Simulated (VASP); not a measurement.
# VCr3 (Fm-3m) in VASP: a series of runs

Aim: see how the results for VCr3 move with the level of theory and the settings. Levels: LDA, PBEsol+D3(BJ), PBEsol. Tasks: single point, relaxation of cell and atoms.

Program: VASP 6.6.1. These are calculated values, not measurements. Logs are shortened: lines on timing, memory, paths and dates and some standing lists are left out, and cuts for length are marked.

**1. The cell of the first run**

The structure is cubic, space group Fm-3m (No. 225). The conventional cell has a = 5.636 Å, b = 5.636 Å, c = 5.636 Å, α = 90.00°, β = 90.00°, γ = 90.00°. Within 3.2 Å of V (site symmetry m-3m) lie 14 Cr at 2.44 to 2.82 Å. Within 3.2 Å of Cr (site symmetry -43m) lie 4 V at 2.44 Å and 10 Cr at 2.44 to 2.82 Å. Cr (site symmetry m-3m) has 8 Cr at 2.44 Å and 6 V at 2.82 Å within 3.2 Å.

**2. Single point, LDA, collinear spin, ferromagnetic start**

Contents of INCAR:

```
  PREC = Accurate
  ENCUT = 520
  EDIFF = 1E-7
  ISMEAR = -1
  SIGMA = 0.1
  LREAL = False
  LASPH = True
  NELM = 150
  ALGO = Normal
  ISIF = 2
  LWAVE = False
  LCHARG = False
  ISPIN = 2
  MAGMOM = 1.5 3 3 3
  LORBIT = 11
  LMAXMIX = 4
  NBANDS = 36
```

Contents of KPOINTS:

```
regular mesh
0
Gamma
  7 7 7
```

Contents of POSCAR:

```
VCr3
1.0
    0.0000000000      2.8182332684      2.8182332684
    2.8182332684      0.0000000000      2.8182332684
    2.8182332684      2.8182332684      0.0000000000
V Cr
1 3
Direct
    0.5000000000      0.5000000000      0.5000000000
    0.7500000000      0.7500000000      0.7500000000
    0.2500000000      0.2500000000      0.2500000000
    0.0000000000      0.0000000000      0.0000000000
```

Potentials or basis: VASP PAW LDA potentials, release 64 (V_sv, Cr_pv).

The run is started by

```console
$ cat potpaw_LDA.64/V_sv/POTCAR potpaw_LDA.64/Cr_pv/POTCAR > POTCAR
$ mpirun -np 1 vasp_std > vasp.out
```

OUTCAR:

```text
PREC = Accurate
   ENCUT = 520
   EDIFF = 1E-7
   ISMEAR = -1
   LREAL = False
   LASPH = True
   NELM = 150
   ISIF = 2
   ISPIN = 2
   LORBIT = 11

 ion  position               nearest neighbor table
   1  0.500  0.500  0.500-   3 2.44   3 2.44   3 2.44   2 2.44   3 2.44   2 2.44   2 2.44   2 2.44
                             4 2.82   4 2.82   4 2.82   4 2.82   4 2.82   4 2.82
   2  0.750  0.750  0.750-   1 2.44   1 2.44   1 2.44   1 2.44   4 2.44   4 2.44   4 2.44   4 2.44
                             3 2.82   3 2.82   3 2.82   3 2.82   3 2.82   3 2.82
   3  0.250  0.250  0.250-   4 2.44   4 2.44   4 2.44   1 2.44   4 2.44   1 2.44   1 2.44   1 2.44
                             2 2.82   2 2.82   2 2.82   2 2.82   2 2.82   2 2.82
   4  0.000  0.000  0.000-   2 2.44   2 2.44   2 2.44   2 2.44   3 2.44   3 2.44   3 2.44   3 2.44
                             1 2.82   1 2.82   1 2.82   1 2.82   1 2.82   1 2.82

  LATTYP: Found a face centered cubic cell.
 ALAT       =     5.6364665368

  Lattice vectors:

 A1 = (   0.0000000000,   2.8182332684,   2.8182332684)
 A2 = (   2.8182332684,   0.0000000000,   2.8182332684)
 A3 = (   2.8182332684,   2.8182332684,   0.0000000000)

Analysis of symmetry for initial positions (statically):
=====================================================================
 Subroutine PRICEL returns:
 Original cell was already a primitive cell.

 Routine SETGRP: Setting up the symmetry group for a
 face centered cubic supercell.

 Subroutine GETGRP returns: Found 48 space group operations
 (whereof 48 operations were pure point group operations)
 out of a pool of 48 trial point group operations.

The static configuration has the point symmetry O_h .

Analysis of symmetry for dynamics (positions and initial velocities):
=====================================================================
 Subroutine PRICEL returns:
 Original cell was already a primitive cell.

 Routine SETGRP: Setting up the symmetry group for a
 face centered cubic supercell.

 Subroutine GETGRP returns: Found 48 space group operations
 (whereof 48 operations were pure point group operations)
 out of a pool of 48 trial point group operations.

The dynamic configuration has the point symmetry O_h .

Analysis of structural, dynamic, and magnetic symmetry:
=====================================================================
 Subroutine PRICEL returns:
 Original cell was already a primitive cell.

 Routine SETGRP: Setting up the symmetry group for a
 face centered cubic supercell.

 Subroutine GETGRP returns: Found 48 space group operations
 (whereof 48 operations were pure point group operations)
 out of a pool of 48 trial point group operations.

The overall configuration has the point symmetry O_h .

 Subroutine INISYM returns: Found 48 space group operations
 (whereof 48 operations are pure point group operations),
 and found     1 'primitive' translations

----------------------------------------------------------------------------------------

                                     Primitive cell

  volume of cell :      44.7673

  direct lattice vectors                    reciprocal lattice vectors
     0.000000000  2.818233268  2.818233268    -0.177416116  0.177416116  0.177416116
     2.818233268  0.000000000  2.818233268     0.177416116 -0.177416116  0.177416116
     2.818233268  2.818233268  0.000000000     0.177416116  0.177416116 -0.177416116

  length of vectors
     3.985583710  3.985583710  3.985583710     0.307293727  0.307293727  0.307293727

  position of ions in fractional coordinates (direct lattice)
     0.500000000  0.500000000  0.500000000
     0.750000000  0.750000000  0.750000000
     0.250000000  0.250000000  0.250000000
     0.000000000  0.000000000  0.000000000

  ion indices of the primitive-cell ions
   primitive index   ion index
                 1           1
                 2           2
                 3           3
                 4           4

----------------------------------------------------------------------------------------

 KPOINTS: regular mesh

Automatic generation of k-mesh.
 Grid dimensions read from file:
 generate k-points for:    7    7    7

 Generating k-lattice:

  Cartesian coordinates                     Fractional coordinates (reciprocal lattice)
    -0.025345159  0.025345159  0.025345159     0.142857143  0.000000000  0.000000000
     0.025345159 -0.025345159  0.025345159     0.000000000  0.142857143  0.000000000
     0.025345159  0.025345159 -0.025345159     0.000000000  0.000000000  0.142857143

  Length of vectors
     0.043899104  0.043899104  0.043899104

  Shift w.r.t. Gamma in fractional coordinates (k-lattice)
     0.000000000  0.000000000  0.000000000

 Subroutine IBZKPT returns following result:
 ===========================================

 Found     20 irreducible k-points:

 Following reciprocal coordinates:
            Coordinates               Weight
  0.000000  0.000000  0.000000      1.000000
  0.142857  0.000000  0.000000      8.000000
  0.285714  0.000000  0.000000      8.000000
  0.428571  0.000000  0.000000      8.000000
  0.142857  0.142857  0.000000      6.000000
  0.285714  0.142857  0.000000     24.000000
[... 12 lines left out ...]
 -0.428571  0.428571  0.142857     24.000000
 -0.285714  0.428571  0.142857     24.000000
   k-points           NKPTS =     20   k-points in BZ     NKDIM =     20   number of bands    NBANDS=     36
   number of dos      NEDOS =    301   number of ions     NIONS =      4
   total plane-waves  NPLWV =  27000
   dimension x,y,z NGX =    30 NGY =   30 NGZ =   30
   dimension x,y,z NGXF=    60 NGYF=   60 NGZF=   60
   ions per type =               1   3
   NGX,Y,Z   is equivalent  to a cutoff of  12.51, 12.51, 12.51 a.u.
   NGXF,Y,Z  is equivalent  to a cutoff of  25.03, 25.03, 25.03 a.u.
 SYSTEM =  unknown system
   PREC   = accura    normal or accurate (medium, high low for compatibility)
   ISTART =      0    job   : 0-new  1-cont  2-samecut
   ICHARG =      2    charge: 1-file 2-atom 10-const
   ISPIN  =      2    spin polarized calculation?
   LNONCOLLINEAR =      F non collinear calculations
   LSORBIT =      F    spin-orbit coupling
   LASPH  =      T    aspherical Exc in radial PAW
   ENCUT  =  520.0 eV  38.22 Ry    6.18 a.u.   7.41  7.41  7.41*2*pi/ulx,y,z
   NELM   =    150;   NELMIN=  2; NELMDL= -5     # of ELM steps
   EDIFF  = 0.1E-06   stopping-criterion for ELM
   LREAL  =      F    real-space projection
   EDIFFG = 0.1E-05   stopping-criterion for IOM
   NSW    =      0    number of steps for IOM
   IBRION =     -1    ionic relax: 0-MD 1-quasi-New 2-CG
   NFREE  =      0    steps in history (QN), initial steepest desc. (CG)
   ISIF   =      2    stress and relaxation
   ISYM   =      2    0-nonsym 1-usesym 2-fastsym
   POTIM  = 0.5000    time-step for ionic-motion
   TEBEG  =    0.0;   TEEND  =   0.0 temperature during run
   PSTRESS=    0.0 pullay stress
   NELECT =      49.0000    total number of electrons
   NUPDOWN=      -1.0000    fix difference up-down
   EMIN   =  10.00;   EMAX   =-10.00  energy-range for DOS
   EFERMI =   0.00;   METHOD = LEGACY
   ISMEAR =    -1;   SIGMA  =   0.10  broadening in eV -4-tet -1-fermi 0-gaus
   EFERMI_NEDOS =   21; number of points for ismear=-14 and -15
   IALGO  =     38    algorithm
   IMIX   =      4    mixing-type and parameters
     AMIX     =   0.40;   BMIX     =  1.00
     AMIX_MAG =   1.60;   BMIX_MAG =  1.00
  volume/ion in A,a.u.               =      11.19        75.53
  Fermi-wavevector in a.u.,A,eV,Ry     =   1.687148  3.188248 38.728567  2.846469
  Thomas-Fermi vector in A             =   2.769686
   LORBIT       =     11    0 simple, 1 ext, 2 COOP (PROOUT), +10 PAW based schemes
   GGA     = CA    functional components
   LHFCALC =     F    Hartree Fock is set to
   AEXX    =    0.0000 exact exchange contribution
   IVDW    =     0    specifies the selected vdW correction
   LEPSILON=     F    determine dielectric tensor
   LRPA    =     F    only Hartree local field effects (RPA)
 spin polarized calculation
  energy-cutoff  :      520.00
  volume of cell :       44.77
 maximum number of plane-waves:      1243
 NGX is ok and might be reduce to    30
   NGX = 15   NGY = 15   NGZ = 15

 number of electron      49.0000024 magnetization       0.0000301

 number of electron      49.0000024 magnetization      -0.0000045

 Free energy of the ion-electron system (eV)
  ---------------------------------------------------
  ext. energy  EPLUGINS =         0.00000000
  ---------------------------------------------------
  free energy    TOTEN  =       -42.14633720 eV

  energy without entropy =      -42.06047579  energy(sigma->0) =      -42.10340650

 E-fermi :  11.3657     XC(G=0): -14.2124

 val. band max:       11.3268492319   @ k =  -0.4286   0.4286   0.1429
 cond. band min:      11.3971413475   @ k =  -0.2857   0.1429   0.0000
 fundamental gap:      0.0702921155
 Fermi energy:        11.3656992689

 spin component 1

 k-point     1 :       0.0000    0.0000    0.0000
  band No.  band energies     occupation
      1     -51.6423      1.00000
      2     -31.3535      1.00000
      3     -31.3535      1.00000
      4     -31.3535      1.00000
      5     -31.1292      1.00000
      6     -31.1292      1.00000
[... 769 lines left out ...]
     35      14.8160      0.00000
     36      15.1228      0.00000
 Fermi energy:        11.3656992689

 spin component 2

 k-point     1 :       0.0000    0.0000    0.0000
  band No.  band energies     occupation
      1     -51.6424      1.00000
      2     -31.3536      1.00000
      3     -31.3536      1.00000
      4     -31.3536      1.00000
      5     -31.1290      1.00000
      6     -31.1290      1.00000
[... 769 lines left out ...]
     35      14.8160      0.00000
     36      15.1228      0.00000

------------------------ aborting loop because EDIFF is reached ----------------------------------------

  FORCE on cell =-STRESS in cart. coord.  units (eV):
  Direction    XX          YY          ZZ          XY          YZ          ZX
  --------------------------------------------------------------------------------------
  -------------------------------------------------------------------------------------
  Total        0.0631333      0.0631333      0.0631333      0.0000000      0.0000000     -0.0000000
  in kB        2.2594786      2.2594786      2.2594786      0.0000000      0.0000000     -0.0000000
  external PRESSURE =       2.2594786 kB  Pullay stress =       0.0000000 kB

 VOLUME and BASIS-vectors are now :
 -----------------------------------------------------------------------------
  energy-cutoff  :      520.00
  volume of cell :       44.77
      direct lattice vectors                 reciprocal lattice vectors
     0.000000000  2.818233268  2.818233268    -0.177416116  0.177416116  0.177416116
     2.818233268  0.000000000  2.818233268     0.177416116 -0.177416116  0.177416116
     2.818233268  2.818233268  0.000000000     0.177416116  0.177416116 -0.177416116

 POSITION                                       TOTAL-FORCE (eV/Angst)
 -----------------------------------------------------------------------------------
      2.81823      2.81823      2.81823         0.000000      0.000000     -0.000000
      4.22735      4.22735      4.22735        -0.000000     -0.000000     -0.000000
      1.40912      1.40912      1.40912         0.000000      0.000000      0.000000
      0.00000      0.00000      0.00000         0.000000      0.000000     -0.000000
 -----------------------------------------------------------------------------------
    total drift:                                0.000000     -0.000000     -0.000000

  FREE ENERGIE OF THE ION-ELECTRON SYSTEM (eV)
  ---------------------------------------------------
  free  energy   TOTEN  =       -42.1463371976 eV

  energy  without entropy=      -42.0604757941  energy(sigma->0) =      -42.10340650

 total charge

# of ion       s       p       d       tot
------------------------------------------
    1        2.379   6.294   3.232  11.904
    2        0.445   6.411   4.333  11.189
    3        0.445   6.411   4.333  11.189
    4        0.448   6.433   4.277  11.158
--------------------------------------------------
tot          3.718  25.547  16.175  45.440

 magnetization (x)

# of ion       s       p       d       tot
------------------------------------------
    1       -0.000   0.000  -0.000  -0.000
    2        0.000   0.000   0.000   0.000
    3        0.000   0.000   0.000   0.000
    4       -0.000  -0.000  -0.000  -0.000
--------------------------------------------------
tot          0.000  -0.000   0.000   0.000
```

Wall time 47 s (1 thread of AMD EPYC 9R45 (Zen 5), shared host); peak memory 0.16 GiB.

What came out:

* Free energy: -42.1463 eV
* Pressure: 0.2 GPa
* Net moment: 0.00 μB per cell
* Valence electrons inside the program's atomic spheres: V 11.90; Cr 11.19, 11.16 (each value once)

(Part 1 of 2 ends here.)
